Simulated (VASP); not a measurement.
# YB (P4/mmm) in VASP: relaxation of cell and atoms with PBE

Aim: the relaxation of cell and atoms of YB with PBE.

Program: VASP 6.6.1. These are calculated values, not measurements. Logs are shortened: lines on timing, memory, paths and dates and some standing lists are left out, and cuts for length are marked.

### 1 The cell of the first run

Symmetry: P4/mmm, No. 123, tetragonal system. The conventional cell has a = 2.948 Å, b = 2.948 Å, c = 3.987 Å, α = 90.00°, β = 90.00°, γ = 90.00°. Within 3.8 Å of Y (site symmetry 4/mmm) lie 8 B at 2.88 Å and 4 Y at 2.95 Å. Within 3.8 Å of B (site symmetry 4/mmm) lie 8 Y at 2.88 Å and 4 B at 2.95 Å.

### 2 Relaxation of cell and atoms, PBE

Contents of INCAR:

```
ALGO = Normal
EDIFF = 1E-6
EDIFFG = -0.01
ENCUT = 600
GGA = PE
IBRION = 2
ISIF = 3
ISMEAR = 0
LASPH = True
LCHARG = False
LREAL = False
LWAVE = False
NELM = 100
NSW = 80
PREC = Accurate
SIGMA = 0.1
```

Contents of KPOINTS:

```
k-points
0
Gamma
  14 14 10
```

Contents of POSCAR:

```
YB
1.0
    2.9480712051      0.0000000000      0.0000000000
    0.0000000000      2.9480712051      0.0000000000
    0.0000000000      0.0000000000      3.9867300256
Y B
1 1
Direct
    0.0000000000      0.0000000000      0.0000000000
    0.5000000000      0.5000000000      0.5000000000
```

Potentials or basis: VASP PAW PBE potentials, release 64 (Y_sv, B).

On the command line:

```sh
cat potpaw_PBE.64/Y_sv/POTCAR potpaw_PBE.64/B/POTCAR > POTCAR
mpirun -np 1 vasp_std > vasp.out
```

OUTCAR:

```text
EDIFF = 1E-6
   EDIFFG = -0.01
   ENCUT = 600
   GGA = PE
   IBRION = 2
   ISIF = 3
   ISMEAR = 0
   LASPH = True
   LREAL = False
   NELM = 100
   NSW = 80
   PREC = Accurate

 ion  position               nearest neighbor table
   1  0.000  0.000  0.000-   2 2.88   2 2.88   2 2.88   2 2.88   2 2.88   2 2.88   2 2.88   2 2.88

   2  0.500  0.500  0.500-   1 2.88   1 2.88   1 2.88   1 2.88   1 2.88   1 2.88   1 2.88   1 2.88

  LATTYP: Found a simple tetragonal cell.
 ALAT       =     2.9480712051
 C/A-ratio  =     1.3523180915

  Lattice vectors:

 A1 = (   2.9480712051,   0.0000000000,   0.0000000000)
 A2 = (   0.0000000000,   2.9480712051,   0.0000000000)
 A3 = (   0.0000000000,   0.0000000000,   3.9867300256)

Analysis of symmetry for initial positions (statically):
=====================================================================
 Subroutine PRICEL returns:
 Original cell was already a primitive cell.

 Routine SETGRP: Setting up the symmetry group for a
 simple tetragonal supercell.

 Subroutine GETGRP returns: Found 16 space group operations
 (whereof 16 operations were pure point group operations)
 out of a pool of 16 trial point group operations.

The static configuration has the point symmetry D_4h.

Analysis of symmetry for dynamics (positions and initial velocities):
=====================================================================
 Subroutine PRICEL returns:
 Original cell was already a primitive cell.

 Routine SETGRP: Setting up the symmetry group for a
 simple tetragonal supercell.

 Subroutine GETGRP returns: Found 16 space group operations
 (whereof 16 operations were pure point group operations)
 out of a pool of 16 trial point group operations.

The dynamic configuration has the point symmetry D_4h.

 Subroutine INISYM returns: Found 16 space group operations
 (whereof 16 operations are pure point group operations),
 and found     1 'primitive' translations

----------------------------------------------------------------------------------------

                                     Primitive cell

  volume of cell :      34.6492

  direct lattice vectors                    reciprocal lattice vectors
     2.948071205  0.000000000  0.000000000     0.339204833  0.000000000  0.000000000
     0.000000000  2.948071205  0.000000000     0.000000000  0.339204833  0.000000000
     0.000000000  0.000000000  3.986730026     0.000000000  0.000000000  0.250832134

  length of vectors
     2.948071205  2.948071205  3.986730026     0.339204833  0.339204833  0.250832134

  position of ions in fractional coordinates (direct lattice)
     0.000000000  0.000000000  0.000000000
     0.500000000  0.500000000  0.500000000

  ion indices of the primitive-cell ions
   primitive index   ion index
                 1           1
                 2           2

----------------------------------------------------------------------------------------

 KPOINTS: k-points

Automatic generation of k-mesh.
 Grid dimensions read from file:
 generate k-points for:   14   14   10

 Generating k-lattice:

  Cartesian coordinates                     Fractional coordinates (reciprocal lattice)
     0.024228917  0.000000000  0.000000000     0.071428571  0.000000000  0.000000000
     0.000000000  0.024228917  0.000000000     0.000000000  0.071428571  0.000000000
     0.000000000  0.000000000  0.025083213     0.000000000  0.000000000  0.100000000

  Length of vectors
     0.024228917  0.024228917  0.025083213

  Shift w.r.t. Gamma in fractional coordinates (k-lattice)
     0.000000000  0.000000000  0.000000000

 Subroutine IBZKPT returns following result:
 ===========================================

 Found    216 irreducible k-points:

 Following reciprocal coordinates:
            Coordinates               Weight
  0.000000  0.000000  0.000000      1.000000
  0.071429  0.000000  0.000000      4.000000
  0.142857  0.000000  0.000000      4.000000
  0.214286  0.000000  0.000000      4.000000
  0.285714  0.000000  0.000000      4.000000
  0.357143  0.000000  0.000000      4.000000
[... 16 lines left out ...]
  0.285714  0.214286  0.000000      8.000000
  0.357143  0.214286  0.000000      8.000000
 [... further k-points ...]
   k-points           NKPTS =    216   k-points in BZ     NKDIM =    216   number of bands    NBANDS=     11
   number of dos      NEDOS =    301   number of ions     NIONS =      2
   total plane-waves  NPLWV =  18432
   dimension x,y,z NGX =    24 NGY =   24 NGZ =   32
   dimension x,y,z NGXF=    48 NGYF=   48 NGZF=   64
   ions per type =               1   1
   NGX,Y,Z   is equivalent  to a cutoff of  13.53, 13.53, 13.34 a.u.
   NGXF,Y,Z  is equivalent  to a cutoff of  27.07, 27.07, 26.69 a.u.
 SYSTEM =  unknown system
   PREC   = accura    normal or accurate (medium, high low for compatibility)
   ISTART =      0    job   : 0-new  1-cont  2-samecut
   ICHARG =      2    charge: 1-file 2-atom 10-const
   ISPIN  =      1    spin polarized calculation?
   LNONCOLLINEAR =      F non collinear calculations
   LSORBIT =      F    spin-orbit coupling
   LASPH  =      T    aspherical Exc in radial PAW
   ENCUT  =  600.0 eV  44.10 Ry    6.64 a.u.   5.89  5.89  7.96*2*pi/ulx,y,z
   NELM   =    100;   NELMIN=  2; NELMDL= -5     # of ELM steps
   EDIFF  = 0.1E-05   stopping-criterion for ELM
   LREAL  =      F    real-space projection
   EDIFFG = -.1E-01   stopping-criterion for IOM
   NSW    =     80    number of steps for IOM
   IBRION =      2    ionic relax: 0-MD 1-quasi-New 2-CG
   NFREE  =      1    steps in history (QN), initial steepest desc. (CG)
   ISIF   =      3    stress and relaxation
   ISYM   =      2    0-nonsym 1-usesym 2-fastsym
   POTIM  = 0.5000    time-step for ionic-motion
   TEBEG  =    0.0;   TEEND  =   0.0 temperature during run
   PSTRESS=    0.0 pullay stress
   NELECT =      14.0000    total number of electrons
   NUPDOWN=      -1.0000    fix difference up-down
   EMIN   =  10.00;   EMAX   =-10.00  energy-range for DOS
   EFERMI =   0.00;   METHOD = LEGACY
   ISMEAR =     0;   SIGMA  =   0.10  broadening in eV -4-tet -1-fermi 0-gaus
   EFERMI_NEDOS =   21; number of points for ismear=-14 and -15
   IALGO  =     38    algorithm
   IMIX   =      4    mixing-type and parameters
     AMIX     =   0.40;   BMIX     =  1.00
     AMIX_MAG =   1.60;   BMIX_MAG =  1.00
  volume/ion in A,a.u.               =      17.32       116.91
  Fermi-wavevector in a.u.,A,eV,Ry     =   1.210282  2.287101 19.929577  1.464783
  Thomas-Fermi vector in A             =   2.345834
   LORBIT       =      0    0 simple, 1 ext, 2 COOP (PROOUT), +10 PAW based schemes
   GGA     = PE    functional components
   LHFCALC =     F    Hartree Fock is set to
   AEXX    =    0.0000 exact exchange contribution
   IVDW    =     0    specifies the selected vdW correction
   LEPSILON=     F    determine dielectric tensor
   LRPA    =     F    only Hartree local field effects (RPA)
 conjugate gradient relaxation of ions
 non-spin polarized calculation
 Gauss-broadening in eV      SIGMA  =   0.10
  energy-cutoff  :      600.00
  volume of cell :       34.65
 maximum number of plane-waves:      1180
 NGX is ok and might be reduce to    24
   NGX = 11   NGY = 11   NGZ = 15

--------------------------------------- Ionic step        1  -------------------------------------------

 number of electron      14.0000000 magnetization

 Free energy of the ion-electron system (eV)
  ---------------------------------------------------
  ext. energy  EPLUGINS =         0.00000000
  ---------------------------------------------------
  free energy    TOTEN  =       -12.13161113 eV

  energy without entropy =      -12.12523017  energy(sigma->0) =      -12.12842065

------------------------ aborting loop because EDIFF is reached ----------------------------------------

  FORCE on cell =-STRESS in cart. coord.  units (eV):
  Direction    XX          YY          ZZ          XY          YZ          ZX
  --------------------------------------------------------------------------------------
  -------------------------------------------------------------------------------------
  Total        1.1255693      1.1255693     -5.0814202      0.0000000      0.0000000      0.0000000
  in kB       52.0463224     52.0463224   -234.9648678      0.0000000      0.0000000      0.0000000
  external PRESSURE =     -43.6240743 kB  Pullay stress =       0.0000000 kB
[... 89 lines left out ...]
  FREE ENERGIE OF THE ION-ELECTRON SYSTEM (eV)
  ---------------------------------------------------
  free  energy   TOTEN  =       -12.6026188985 eV

  energy  without entropy=      -12.5994045905  energy(sigma->0) =      -12.60101174

[... ionic steps 4 to 7 ...]

--------------------------------------- Ionic step        8  -------------------------------------------

 number of electron      14.0000000 magnetization

------------------------ aborting loop because EDIFF is reached ----------------------------------------

  FORCE on cell =-STRESS in cart. coord.  units (eV):
  Direction    XX          YY          ZZ          XY          YZ          ZX
  --------------------------------------------------------------------------------------
  -------------------------------------------------------------------------------------
  Total       -0.0459181     -0.0459181     -0.0301729      0.0000000      0.0000000     -0.0000000
  in kB       -2.2110242     -2.2110242     -1.4528710      0.0000000      0.0000000     -0.0000000
  external PRESSURE =      -1.9583065 kB  Pullay stress =       0.0000000 kB
[... 57 lines left out ...]
  energy  without entropy=      -12.6782537796  energy(sigma->0) =      -12.68036660

--------------------------------------- Ionic step       10  -------------------------------------------

 number of electron      14.0000000 magnetization

 Free energy of the ion-electron system (eV)
  ---------------------------------------------------
  ext. energy  EPLUGINS =         0.00000000
  ---------------------------------------------------
  free energy    TOTEN  =       -12.68249253 eV

  energy without entropy =      -12.67827213  energy(sigma->0) =      -12.68038233

 E-fermi :   4.5117     XC(G=0): -10.8504

 val. band max:        4.5109878062   @ k =   0.5000   0.0714   0.1000
 cond. band min:       4.5145379574   @ k =   0.3571   0.0714   0.1000
 fundamental gap:      0.0035501512
 Fermi energy:         4.5116927996

 k-point     1 :       0.0000    0.0000    0.0000
  band No.  band energies     occupation
      1     -37.5678      2.00000
      2     -17.2180      2.00000
      3     -17.2180      2.00000
      4     -17.2150      2.00000
      5      -4.0512      2.00000
      6       4.1136      2.00000
      7       4.1139      2.00000
      8       6.8751      0.00000
      9       6.8751      0.00000
     10       6.8903      0.00000
     11      10.3392      0.00000
[... 309 lines left out ...]
 k-point    24 :       0.3571    0.2143    0.0000
  band No.  band energies     occupation
      1     -37.4671      2.00000
      2     -17.8960      2.00000
      3     -17.4836      2.00000
      4     -17.1115      2.00000
      5      -1.8745      2.00000
      6       1.9232      2.00000
      7       4.0116      2.00000
      8       5.7041      0.00000
      9       5.8583      0.00000
     10       9.1723      0.00000
     11       9.8961      0.00000

 [... further k-points ...]
[... 5 lines left out ...]
  --------------------------------------------------------------------------------------
  -------------------------------------------------------------------------------------
  Total       -0.0016291     -0.0016291     -0.0047830      0.0000000      0.0000000     -0.0000000
  in kB       -0.0786019     -0.0786019     -0.2307793      0.0000000      0.0000000     -0.0000000
  external PRESSURE =      -0.1293277 kB  Pullay stress =       0.0000000 kB
[... 17 lines left out ...]
  FREE ENERGIE OF THE ION-ELECTRON SYSTEM (eV)
  ---------------------------------------------------
  free  energy   TOTEN  =       -12.6824925305 eV

  energy  without entropy=      -12.6782721280  energy(sigma->0) =      -12.68038233

 reached required accuracy - stopping structural energy minimisation
```

It took 3 min on 1 thread of Intel Xeon 6975P-C (Granite Rapids), shared host; peak memory 0.3 GiB.

Results:

| Item | Value |
| --- | --- |
| Free energy | -12.6825 eV |
| Relaxed volume | 16.60 Å³/atom |
| Relaxed cell | a = 3.215 Å, b = 3.215 Å, c = 3.212 Å, α = 90.00°, β = 90.00°, γ = 90.00° |
| Space group after relaxing (to 0.1 Å) | Pm-3m (No. 221) |
| Energy gained by relaxing | 275.4 meV/atom |
| Ionic steps | 10 |
| Pressure after relaxing | 0.0 GPa |
| Band gap on the k mesh | zero (bands 7 and 8 overlap by 3.87 eV) |

Step by step:
```csv
step,energy change (eV),largest force (eV/Å),pressure (GPa),volume (Å³)
1,0.0000,0.0000,-4.36,34.65
2,-0.4408,0.0000,3.15,32.08
3,-0.4710,0.0000,6.13,31.31
4,-0.4718,0.0000,7.53,30.97
5,-0.5443,0.0000,-2.10,33.97
6,-0.5464,0.0000,-0.85,33.49
7,-0.5502,0.0000,-0.43,33.35
8,-0.5508,0.0000,-0.20,33.27
9,-0.5509,0.0000,0.10,33.17
10,-0.5509,0.0000,-0.01,33.21
```

Final structure:
```xyz
2
Lattice="3.2154 0.0000 0.0000 0.0000 3.2154 0.0000 0.0000 0.0000 3.2118" Properties=species:S:1:pos:R:3 pbc="T T T"
Y     0.0000    0.0000    0.0000
B     1.6077    1.6077    1.6059
```

Caveat: a cell axis changed by over 15 % at a fixed basis, so the end point is rough.
